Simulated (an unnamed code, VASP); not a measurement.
# ClF3 (P2_1/c) in two plane-wave programs, part 2 of 2

One calculation is typed for both programs; each brings its own data sets. How far apart do they land? Of the first pair: The structure shown is the start of the unnamed-code relaxation below; VASP solves that cell, so the two are compared at the walk's first step.

VASP 6.6.1 and the unnamed code.

So far. Step 3 (VASP: single point, PBEsol, start cell, pair 1): The run ends at a pressure of 0.72 GPa, with forces up to 0.26 eV/Å.

### Step 5. The unnamed code: relaxation, PBEsol

This run makes the geometry at which the two programs are then compared. The cell compared in this pair holds 588.86 Å³, against 491.74 Å³ for the pair before.

The structure compared here is the end of the unnamed-code relaxation.

This is the run of step 2 again, met here at its other cell.

### Step 6. VASP: single point, PBEsol, relaxed cell, pair 2

The same cell, functional, mesh and smearing now go to VASP, with its own data sets.

Contents of INCAR:

```
SYSTEM = ClF3
PREC = Accurate
ENCUT = 600
EDIFF = 1E-06
NELM = 120
ISMEAR = -1
SIGMA = 0.01
LREAL = Auto
ALGO = Normal
GGA = PS
NBANDS = 136
LORBIT = 11
LWAVE = .FALSE.
LCHARG = .FALSE.
ISIF = 2
LASPH = .TRUE.
GGA_COMPAT = .FALSE.
EFERMI = MIDGAP
KPAR = 4
```

Contents of POSCAR:

```
ClF3
1.0
    8.2821447924      0.0000000000     -0.0979849882
    0.0000000000      4.5531861550      0.0000000000
   -1.9104327425      0.0000000000     15.6381547715
Cl F
8 24
Direct
    0.7468615040      0.2128660980      0.6098388921
    0.3448315160      0.0011382246      0.1009173973
    0.3448315160      0.4988617754      0.6009173973
    0.6551684840      0.5011382246      0.3990826027
    0.2531384960      0.7871339020      0.3901611079
    0.2531384960      0.7128660980      0.8901611079
    0.6551684840      0.9988617754      0.8990826027
    0.7468615040      0.2871339020      0.1098388921
    0.6724188203      0.3323864354      0.9840965641
    0.6363155453      0.7359850793      0.8252958989
    0.1180886110      0.4494908982      0.8991857181
    0.6363155453      0.7640149207      0.3252958989
    0.1426974835      0.4718849501      0.5874563944
    0.1948909350      0.7557447045      0.2852864166
    0.8051090650      0.2442552955      0.7147135834
    0.8819113890      0.9494908982      0.6008142819
    0.6724188203      0.1676135646      0.4840965641
    0.8819113890      0.5505091018      0.1008142819
    0.8573025165      0.5281150499      0.4125436056
    0.5874096628      0.5455011370      0.6180765997
    0.1426974835      0.0281150499      0.0874563944
    0.3636844547      0.2640149207      0.1747041011
    0.4125903372      0.0455011370      0.8819234003
    0.1948909350      0.7442552955      0.7852864166
    0.4125903372      0.4544988630      0.3819234003
    0.1180886110      0.0505091018      0.3991857181
    0.5874096628      0.9544988630      0.1180765997
    0.3275811797      0.8323864354      0.5159034359
    0.3275811797      0.6676135646      0.0159034359
    0.8051090650      0.2557447045      0.2147135834
    0.3636844547      0.2359850793      0.6747041011
    0.8573025165      0.9718849501      0.9125436056
```

Contents of KPOINTS:

```
Automatic mesh
0
Gamma
4 6 2
0 0 0
```

Potentials, in the order of the species: Cl and F (PBE family, release 64).

Started as:

```
$ mpirun -np 4 vasp_std
```

The log of the run:

```text
[banner, memory and clock lines left out]
running    4 mpi-ranks, on    1 nodes
[...]
[... a notice as in an earlier step ...]

 LDA part: xc-table for (Slater+PW92), standard interpolation
 POSCAR, INCAR and KPOINTS ok, starting setup
[...]
entering main loop
       N       E                     dE             d eps       ncg     rms          rms(c)
DAV:   1     0.201755895356E+04    0.20176E+04   -0.12942E+05  6672   0.170E+03
DAV:   2     0.616815963550E+02   -0.19559E+04   -0.19083E+04  8352   0.381E+02
DAV:   3    -0.103670267693E+03   -0.16535E+03   -0.16336E+03  7488   0.117E+02
DAV:   4    -0.106372696367E+03   -0.27024E+01   -0.26862E+01  7304   0.161E+01
[...]
DAV:  14    -0.856878695894E+02    0.18334E-04   -0.22494E-04  6920   0.494E-02    0.110E-01
DAV:  15    -0.856878627270E+02    0.68624E-05   -0.73354E-05  7264   0.268E-02    0.421E-02
DAV:  16    -0.856878631027E+02   -0.37575E-06   -0.42420E-06  5328   0.732E-03
   1 F= -.85687863E+02 E0= -.85687863E+02  d E =0.000000E+00
```

From OUTCAR (step 6):

```text
  Total        0.0005221     -0.3869645     -0.0642823      0.0000000      0.0000000      0.1104332
  in kB        0.0014206     -1.0528490     -0.1748988      0.0000000      0.0000000      0.3004655
  external PRESSURE =      -0.4087757 kB  Pullay stress =       0.0000000 kB

 POSITION                                       TOTAL-FORCE (eV/Angst)
 -----------------------------------------------------------------------------------
      5.02056      0.96922      9.46357        -0.020767      0.020595     -0.015857
      2.66315      0.00518      1.54437         0.031988     -0.038276     -0.018339
      1.70793      2.27141      9.36345         0.031988      0.038276     -0.018339
      4.66378      2.28178      6.17672        -0.031988     -0.038276      0.018339
      1.35115      3.58397      6.07660         0.020767     -0.020595      0.015857
      0.39594      3.24581     13.89567         0.020767      0.020595      0.015857
      3.70856      4.54800     13.99580        -0.031988      0.038276      0.018339
      5.97578      1.30737      1.64450        -0.020767     -0.020595     -0.015857
      3.68902      1.51342     15.32357        -0.006839      0.025382     -0.014832
      3.69339      3.35108     12.84376         0.003284     -0.051421     -0.047173
     -0.73981      2.04662     14.05003        -0.044335     -0.047367      0.002441
      4.64860      3.47870      5.02468         0.003284      0.051421     -0.047173
      0.05955      2.14858      9.17275        -0.064926     -0.008670     -0.005289
      1.06909      3.44105      4.44226        -0.012132     -0.003352     -0.061759
[...]
-----------------------------------------------------------------------------------
    total drift:                                0.000000      0.000000     -0.000000

  FREE ENERGIE OF THE ION-ELECTRON SYSTEM (eV)
  ---------------------------------------------------
  free  energy   TOTEN  =       -85.6878631027 eV

  energy  without entropy=      -85.6878631027  energy(sigma->0) =      -85.68786310

[... 1 part as in an earlier step ...]

[... 2 further parts left out ...]
[key lines of the parts left out:]
E-fermi :  -1.1566
```

The run ends at a pressure of -0.04 GPa, with forces up to 0.070 eV/Å.

### Step 7. Comparison

What differs besides the data sets and the points named for the pairs above, as far as they apply: the cutoff is 420 eV in the unnamed code and 600 eV in VASP (PREC = Accurate, projectors in real space); the unnamed code's pressure holds a Pulay correction, VASP's none. Total energies have different zeros and are not compared.

Both answers:

```csv
quantity,unnamed code,VASP,difference
pressure (GPa),0.02,-0.04,+0.06
gap on the k mesh (eV),3.271,3.265,+0.007
```

Forces on 10 of the 32 atoms, those with the largest forces and the largest differences (eV/Å; atoms numbered as in POSCAR):

```csv
atom,"unnamed code x, y, z","VASP x, y, z"
F10,"0.001, -0.001, -0.002","0.003, -0.051, -0.047"
F12,"0.001, 0.001, -0.002","0.003, 0.051, -0.047"
F13,"-0.002, 0.000, 0.000","-0.065, -0.009, -0.005"
F14,"0.002, -0.001, 0.005","-0.012, -0.003, -0.062"
F15,"-0.002, 0.001, -0.005","0.012, 0.003, 0.062"
F19,"0.002, 0.000, 0.000","0.065, 0.009, 0.005"
F21,"-0.002, 0.000, 0.000","-0.065, 0.009, -0.005"
F22,"-0.001, 0.001, 0.002","-0.003, 0.051, 0.047"
F30,"-0.002, -0.001, -0.005","0.012, -0.003, 0.062"
F31,"-0.001, -0.001, 0.002","-0.003, -0.051, 0.047"
```

The forces differ by 31 meV/Å r.m.s., where the r.m.s. force is 0.003 eV/Å in the unnamed code and 0.031 eV/Å in VASP: the atoms lie near their places of rest in the unnamed code, so a percentage would say little (all taken over all components). A gap on the mesh is an upper bound, since the band edges may lie between its points.

### Step 8. Outcome

```yaml
r_m_s_force_difference_single_point_pbesol_start_cell_pair_1: 40 meV/Å
r_m_s_force_difference_single_point_pbesol_relaxed_cell_pair_2: 31 meV/Å
```

In words: The r.m.s. force difference is 40 meV/Å (single point, PBEsol, start cell, pair 1), beyond the 12 meV/Å picked in this series as the mark of a large difference. What causes the difference of the single point, PBEsol, start cell, pair 1 pair stays open here. What causes the difference of the single point, PBEsol, relaxed cell, pair 2 pair stays open here. How closely two codes agree says nothing of how well the functional describes the real material.

[Lines on the potential files, build, host, timing and source positions are cut from VASP's logs without a mark.]

[Logs are printed without paths, hosts, clocks, repeated set-up lines and the standing remarks that a program may print on its own settings, such as how far it seeks lower states.]

[Hosts, paths, dates, database ids (printed as entryN), source tags and the programs' standing remarks are cut or masked in the printed files.]

[VASP runs that did not converge can be left out without a line of their own.]
